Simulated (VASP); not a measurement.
# ScPt (Pm-3m) in VASP: notebook, part 2 of 2

VASP 6.6.1. Earlier steps stand in the parts before.

### 3 Single point, LDA

INCAR reads:

```
SYSTEM = ScPt
PREC = Accurate ; ENCUT = 520
EDIFF = 1E-7 ; ISMEAR = -1
SIGMA = 0.08 ; LREAL = .FALSE.
LASPH = .TRUE. ; NELM = 100
ALGO = Normal ; ISIF = 2
LWAVE = .FALSE. ; LCHARG = .FALSE.
NBANDS = 18
```

KPOINTS reads:

```
regular mesh
0
G
  12 12 12
  0 0 0
```

POSCAR reads:

```
ScPt
1.0
    3.2894328500      0.0000000000      0.0000000000
    0.0000000000      3.2894328500      0.0000000000
    0.0000000000      0.0000000000      3.2894328500
Sc Pt
1 1
Direct
    0.5000000000      0.5000000000      0.5000000000
    0.0000000000      0.0000000000      0.0000000000
```

Potentials or basis: VASP PAW LDA potentials, release 64 (Sc_sv, Pt).

Launch:

```bash
cat potpaw_LDA.64/Sc_sv/POTCAR potpaw_LDA.64/Pt/POTCAR > POTCAR
mpirun -np 1 vasp_std > vasp.out
```

OUTCAR:

```text
SYSTEM = ScPt
   PREC = Accurate
   ENCUT = 520
   EDIFF = 1E-7
   ISMEAR = -1
   LREAL = .FALSE.
   LASPH = .TRUE.
   NELM = 100
   ISIF = 2

 ion  position               nearest neighbor table
   1  0.500  0.500  0.500-   2 2.85   2 2.85   2 2.85   2 2.85   2 2.85   2 2.85   2 2.85   2 2.85

   2  0.000  0.000  0.000-   1 2.85   1 2.85   1 2.85   1 2.85   1 2.85   1 2.85   1 2.85   1 2.85

  LATTYP: Found a simple cubic cell.
 ALAT       =     3.2894328500

  Lattice vectors:

 A1 = (   3.2894328500,   0.0000000000,   0.0000000000)
 A2 = (   0.0000000000,   3.2894328500,   0.0000000000)
 A3 = (   0.0000000000,   0.0000000000,   3.2894328500)

Analysis of symmetry for initial positions (statically):
=====================================================================
 Subroutine PRICEL returns:
 Original cell was already a primitive cell.

 Routine SETGRP: Setting up the symmetry group for a
 simple cubic supercell.

 Subroutine GETGRP returns: Found 48 space group operations
 (whereof 48 operations were pure point group operations)
 out of a pool of 48 trial point group operations.

The static configuration has the point symmetry O_h .

Analysis of symmetry for dynamics (positions and initial velocities):
=====================================================================
 Subroutine PRICEL returns:
 Original cell was already a primitive cell.

 Routine SETGRP: Setting up the symmetry group for a
 simple cubic supercell.

 Subroutine GETGRP returns: Found 48 space group operations
 (whereof 48 operations were pure point group operations)
 out of a pool of 48 trial point group operations.

The dynamic configuration has the point symmetry O_h .

 Subroutine INISYM returns: Found 48 space group operations
 (whereof 48 operations are pure point group operations),
 and found     1 'primitive' translations

----------------------------------------------------------------------------------------

                                     Primitive cell

  volume of cell :      35.5929

  direct lattice vectors                    reciprocal lattice vectors
     3.289432850  0.000000000  0.000000000     0.304003774  0.000000000  0.000000000
     0.000000000  3.289432850  0.000000000     0.000000000  0.304003774  0.000000000
     0.000000000  0.000000000  3.289432850     0.000000000  0.000000000  0.304003774

  length of vectors
     3.289432850  3.289432850  3.289432850     0.304003774  0.304003774  0.304003774

  position of ions in fractional coordinates (direct lattice)
     0.500000000  0.500000000  0.500000000
     0.000000000  0.000000000  0.000000000

  ion indices of the primitive-cell ions
   primitive index   ion index
                 1           1
                 2           2

----------------------------------------------------------------------------------------

 KPOINTS: regular mesh

Automatic generation of k-mesh.
 Grid dimensions read from file:
 generate k-points for:   12   12   12

 Generating k-lattice:

  Cartesian coordinates                     Fractional coordinates (reciprocal lattice)
     0.025333648  0.000000000  0.000000000     0.083333333  0.000000000  0.000000000
     0.000000000  0.025333648  0.000000000     0.000000000  0.083333333  0.000000000
     0.000000000  0.000000000  0.025333648     0.000000000  0.000000000  0.083333333

  Length of vectors
     0.025333648  0.025333648  0.025333648

  Shift w.r.t. Gamma in fractional coordinates (k-lattice)
     0.000000000  0.000000000  0.000000000

 Subroutine IBZKPT returns following result:
 ===========================================

 Found     84 irreducible k-points:

 Following reciprocal coordinates:
            Coordinates               Weight
  0.000000  0.000000  0.000000      1.000000
  0.083333  0.000000  0.000000      6.000000
  0.166667  0.000000  0.000000      6.000000
  0.250000  0.000000  0.000000      6.000000
  0.333333  0.000000  0.000000      6.000000
  0.416667  0.000000  0.000000      6.000000
[... 16 lines left out ...]
  0.333333  0.333333  0.000000     12.000000
  0.416667  0.333333  0.000000     24.000000
 [... further k-points ...]
   k-points           NKPTS =     84   k-points in BZ     NKDIM =     84   number of bands    NBANDS=     18
   number of dos      NEDOS =    301   number of ions     NIONS =      2
   total plane-waves  NPLWV =  13824
   dimension x,y,z NGX =    24 NGY =   24 NGZ =   24
   dimension x,y,z NGXF=    48 NGYF=   48 NGZF=   48
   ions per type =               1   1
   NGX,Y,Z   is equivalent  to a cutoff of  12.13, 12.13, 12.13 a.u.
   NGXF,Y,Z  is equivalent  to a cutoff of  24.26, 24.26, 24.26 a.u.
 SYSTEM =  ScPt
   PREC   = accura    normal or accurate (medium, high low for compatibility)
   ISTART =      0    job   : 0-new  1-cont  2-samecut
   ICHARG =      2    charge: 1-file 2-atom 10-const
   ISPIN  =      1    spin polarized calculation?
   LNONCOLLINEAR =      F non collinear calculations
   LSORBIT =      F    spin-orbit coupling
   LASPH  =      T    aspherical Exc in radial PAW
   ENCUT  =  520.0 eV  38.22 Ry    6.18 a.u.   6.12  6.12  6.12*2*pi/ulx,y,z
   NELM   =    100;   NELMIN=  2; NELMDL= -5     # of ELM steps
   EDIFF  = 0.1E-06   stopping-criterion for ELM
   LREAL  =      F    real-space projection
   EDIFFG = 0.1E-05   stopping-criterion for IOM
   NSW    =      0    number of steps for IOM
   IBRION =     -1    ionic relax: 0-MD 1-quasi-New 2-CG
   NFREE  =      0    steps in history (QN), initial steepest desc. (CG)
   ISIF   =      2    stress and relaxation
   ISYM   =      2    0-nonsym 1-usesym 2-fastsym
   POTIM  = 0.5000    time-step for ionic-motion
   TEBEG  =    0.0;   TEEND  =   0.0 temperature during run
   PSTRESS=    0.0 pullay stress
   NELECT =      21.0000    total number of electrons
   NUPDOWN=      -1.0000    fix difference up-down
   EMIN   =  10.00;   EMAX   =-10.00  energy-range for DOS
   EFERMI =   0.00;   METHOD = LEGACY
   ISMEAR =    -1;   SIGMA  =   0.08  broadening in eV -4-tet -1-fermi 0-gaus
   EFERMI_NEDOS =   21; number of points for ismear=-14 and -15
   IALGO  =     38    algorithm
   IMIX   =      4    mixing-type and parameters
     AMIX     =   0.40;   BMIX     =  1.00
     AMIX_MAG =   1.60;   BMIX_MAG =  1.00
  volume/ion in A,a.u.               =      17.80       120.10
  Fermi-wavevector in a.u.,A,eV,Ry     =   1.373073  2.594731 25.651458  1.885329
  Thomas-Fermi vector in A             =   2.498623
   LORBIT       =      0    0 simple, 1 ext, 2 COOP (PROOUT), +10 PAW based schemes
   GGA     = CA    functional components
   LHFCALC =     F    Hartree Fock is set to
   AEXX    =    0.0000 exact exchange contribution
   IVDW    =     0    specifies the selected vdW correction
   LEPSILON=     F    determine dielectric tensor
   LRPA    =     F    only Hartree local field effects (RPA)
 non-spin polarized calculation
  energy-cutoff  :      520.00
  volume of cell :       35.59
 maximum number of plane-waves:       976
   NGX = 13   NGY = 13   NGZ = 13

 number of electron      20.9999993 magnetization

 Free energy of the ion-electron system (eV)
  ---------------------------------------------------
  ext. energy  EPLUGINS =         0.00000000
  ---------------------------------------------------
  free energy    TOTEN  =       -16.64862681 eV

  energy without entropy =      -16.61745383  energy(sigma->0) =      -16.63304032

 E-fermi :   7.6058     XC(G=0): -12.1449

 val. band max:        7.5877642120   @ k =   0.4167   0.2500   0.2500
 cond. band min:       7.6105002752   @ k =   0.4167   0.3333   0.2500
 fundamental gap:      0.0227360632
 Fermi energy:         7.6057830401

 k-point     1 :       0.0000    0.0000    0.0000
  band No.  band energies     occupation
      1     -41.6208      2.00000
      2     -20.4924      2.00000
      3     -20.4924      2.00000
      4     -20.4924      2.00000
      5      -0.3490      2.00000
      6       2.5272      2.00000
[... 10 lines left out ...]
     17      14.8392      0.00000
     18      14.8392      0.00000
[... 463 lines left out ...]
 k-point    24 :       0.4167    0.3333    0.0000
  band No.  band energies     occupation
      1     -41.5866      2.00000
      2     -20.6776      2.00000
      3     -20.6326      2.00000
      4     -20.4638      2.00000
      5       2.2380      2.00000
      6       2.7797      2.00000
[... 10 lines left out ...]
     17      14.9235      0.00000
     18      17.8038      0.00000

 [... further k-points ...]

------------------------ aborting loop because EDIFF is reached ----------------------------------------

  FORCE on cell =-STRESS in cart. coord.  units (eV):
  Direction    XX          YY          ZZ          XY          YZ          ZX
  --------------------------------------------------------------------------------------
  -------------------------------------------------------------------------------------
  Total       -1.6146904     -1.6146904     -1.6146904     -0.0000000     -0.0000000     -0.0000000
  in kB      -72.6836574    -72.6836574    -72.6836574     -0.0000000     -0.0000000     -0.0000000
  external PRESSURE =     -72.6836574 kB  Pullay stress =       0.0000000 kB

 VOLUME and BASIS-vectors are now :
 -----------------------------------------------------------------------------
  energy-cutoff  :      520.00
  volume of cell :       35.59
      direct lattice vectors                 reciprocal lattice vectors
     3.289432850  0.000000000  0.000000000     0.304003774  0.000000000  0.000000000
     0.000000000  3.289432850  0.000000000     0.000000000  0.304003774  0.000000000
     0.000000000  0.000000000  3.289432850     0.000000000  0.000000000  0.304003774

 POSITION                                       TOTAL-FORCE (eV/Angst)
 -----------------------------------------------------------------------------------
      1.64472      1.64472      1.64472         0.000000      0.000000      0.000000
      0.00000      0.00000      0.00000         0.000000      0.000000      0.000000
 -----------------------------------------------------------------------------------
    total drift:                                0.000000      0.000000     -0.000000

  FREE ENERGIE OF THE ION-ELECTRON SYSTEM (eV)
  ---------------------------------------------------
  free  energy   TOTEN  =       -16.6486268136 eV

  energy  without entropy=      -16.6174538256  energy(sigma->0) =      -16.63304032
```

Wall time 12 s (1 thread of Intel Xeon 6975P-C (Granite Rapids), shared host); peak memory 0.17 GiB.

What came out:

| Item | Value |
| --- | --- |
| Free energy | -16.6486 eV |
| Pressure | -7.3 GPa |
| Band gap on the k mesh | none (metal or under the smearing width) |

The run has no spin-orbit coupling, so splittings on Pt are missing.

### 4 Single point, PBE (atom 2 (Pt) moved by [0.11547, 0.11547, 0.11547] A)

INCAR reads:

```
PREC     = Accurate       # precision mode
ENCUT    = 520            # plane-wave cutoff, eV
EDIFF    = 1E-7           # SCF threshold, eV
ISMEAR   = -1             # smearing method
SIGMA    = 0.08           # smearing width, eV
LREAL    = F              # projectors in reciprocal space
LASPH    = T              # aspherical terms in the spheres
NELM     = 100            # most SCF steps
ALGO     = Normal         # electronic algorithm
ISIF     = 2              # what is computed and relaxed
LWAVE    = F              # write WAVECAR
LCHARG   = F              # write CHGCAR
GGA      = PE             # functional
NBANDS   = 18             # bands
```

KPOINTS reads:

```
regular mesh
0
Gamma
  12 12 12
```

Changes to POSCAR since step 3:

```diff
@@ -9,2 +9,2 @@
     0.5000000000      0.5000000000      0.5000000000
-    0.0000000000      0.0000000000      0.0000000000
+    0.0351033158      0.0351033158      0.0351033158
```

Potentials or basis: VASP PAW PBE potentials, release 64 (Sc_sv, Pt).

Launch:

```bash
cat potpaw_PBE.64/Sc_sv/POTCAR potpaw_PBE.64/Pt/POTCAR > POTCAR
mpirun -np 1 vasp_std > vasp.out
```

Run time: 98 s. Hardware: 1 thread of Intel Xeon Platinum 8375C at 2.90GHz (Ice Lake), shared host; peak memory 0.24 GiB.

It converged, with:

```yaml
Free_energy: -14.7041 eV
Pressure: 3.8 GPa
Largest_force: 0.763 eV/Å
Band_gap_on_the_k_mesh: none (metal or under the smearing width)
```

Forces in eV/Å, atoms in the order of the input:
```
Sc   0.440  0.440  0.440
Pt  -0.440 -0.440 -0.440
```

Stress tensor (GPa, compression positive):
```
3.80 0.77 0.77
0.77 3.80 0.77
0.77 0.77 3.80
```

Levels at points of the mesh, in eV from the Fermi level:
```tsv
k point	band 7	band 8	band 9	band 10	band 11	band 12	band 13	band 14
(0.00, 0.00, 0.00)	-5.09	-2.85	-2.74	-2.74	1.40	1.40	3.34	3.34
(0.50, 0.00, 0.00)	-3.27	-3.26	-3.16	-2.47	-0.93	0.15	1.33	1.34
(0.50, 0.50, 0.00)	-3.80	-3.77	-1.58	-0.82	0.30	0.32	2.04	3.41
(0.50, 0.50, 0.50)	-4.21	-1.53	-1.53	-1.31	-1.30	-1.30	3.04	3.67
```

Spin-orbit coupling is left out, which matters for the levels of Pt.

### 5 Single point, PBE (z stretched by -1 % at fixed volume)

INCAR reads:

```
PREC = Accurate
ENCUT = 520
EDIFF = 1E-6
ISMEAR = -1
SIGMA = 0.08
LREAL = False
LASPH = True
NELM = 100
ALGO = Fast
ISIF = 2
LWAVE = False
LCHARG = False
GGA = PE
NBANDS = 18
```

KPOINTS reads:

```
Automatic mesh
0
Gamma
  12 12 12
```

POSCAR reads:

```
ScPt
1.0
    3.3060044051      0.0000000000      0.0000000000
    0.0000000000      3.3060044051      0.0000000000
    0.0000000000      0.0000000000      3.2565385215
Sc Pt
1 1
Direct
    0.5000000000      0.5000000000      0.5000000000
    0.0000000000      0.0000000000      0.0000000000
```

Launch:

```bash
cat potpaw_PBE.64/Sc_sv/POTCAR potpaw_PBE.64/Pt/POTCAR > POTCAR
mpirun -np 1 vasp_std > vasp.out
```

Run time: 2.9 min. Hardware: 1 thread of Intel Xeon Platinum 8375C at 2.90GHz (Ice Lake), shared host; peak memory 0.25 GiB.

The run converged. Its results:

* Free energy: -14.7764 eV
* Pressure: 2.1 GPa
* Band gap on the k mesh: none (metal or under the smearing width)

Stress tensor (GPa, compression positive):
```
1.95 0.00 0.00
0.00 1.95 0.00
0.00 0.00 2.51
```

Levels at points of the mesh, in eV from the Fermi level:
| k point | band 7 | band 8 | band 9 | band 10 | band 11 | band 12 | band 13 | band 14 |
| --- | --- | --- | --- | --- | --- | --- | --- | --- |
| (0.00, 0.00, 0.00) | -5.08 | -2.81 | -2.73 | -2.73 | 1.40 | 1.53 | 3.40 | 3.40 |
| (0.50, 0.00, 0.00) | -3.28 | -3.16 | -3.09 | -2.35 | -0.95 | -0.06 | 1.17 | 1.30 |
| (0.50, 0.50, 0.00) | -3.71 | -3.71 | -1.59 | -0.88 | 0.24 | 0.24 | 1.86 | 3.46 |
| (0.00, 0.00, 0.50) | -3.21 | -3.19 | -3.19 | -2.40 | -0.75 | -0.01 | 1.15 | 1.15 |
| (0.50, 0.00, 0.50) | -3.82 | -3.80 | -1.54 | -0.72 | 0.33 | 0.35 | 2.01 | 3.43 |
| (0.50, 0.50, 0.50) | -4.19 | -1.53 | -1.46 | -1.34 | -1.34 | -1.29 | 3.04 | 3.61 |

### 6 Summary

| level | potentials or basis | cell | gap on the mesh (eV) | pressure (GPa) |
| --- | --- | --- | --- | --- |
| LDA | VASP PAW LDA potentials, release 64 (Sc_sv, Pt) | functional lda, volume scaled by 1.04 | none | -11.9 |
| LDA | VASP PAW LDA potentials, release 64 (Sc_sv, Pt) | as given | none | -7.3 |
| PBE | VASP PAW PBE potentials, release 64 (Sc_sv, Pt) | atom 2 (Pt) moved by [0.11547, 0.11547, 0.11547] A | none | 3.8 |
| PBE | VASP PAW PBE potentials, release 64 (Sc_sv, Pt) | z stretched by -1 % at fixed volume | none | 2.1 |

Alike in all rows: task single point; no spin polarisation; k mesh 12 × 12 × 12; cutoff (eV) 520; smearing fermi-dirac 0.08 eV.

Absolute energies hang on the potentials; compare differences alone.
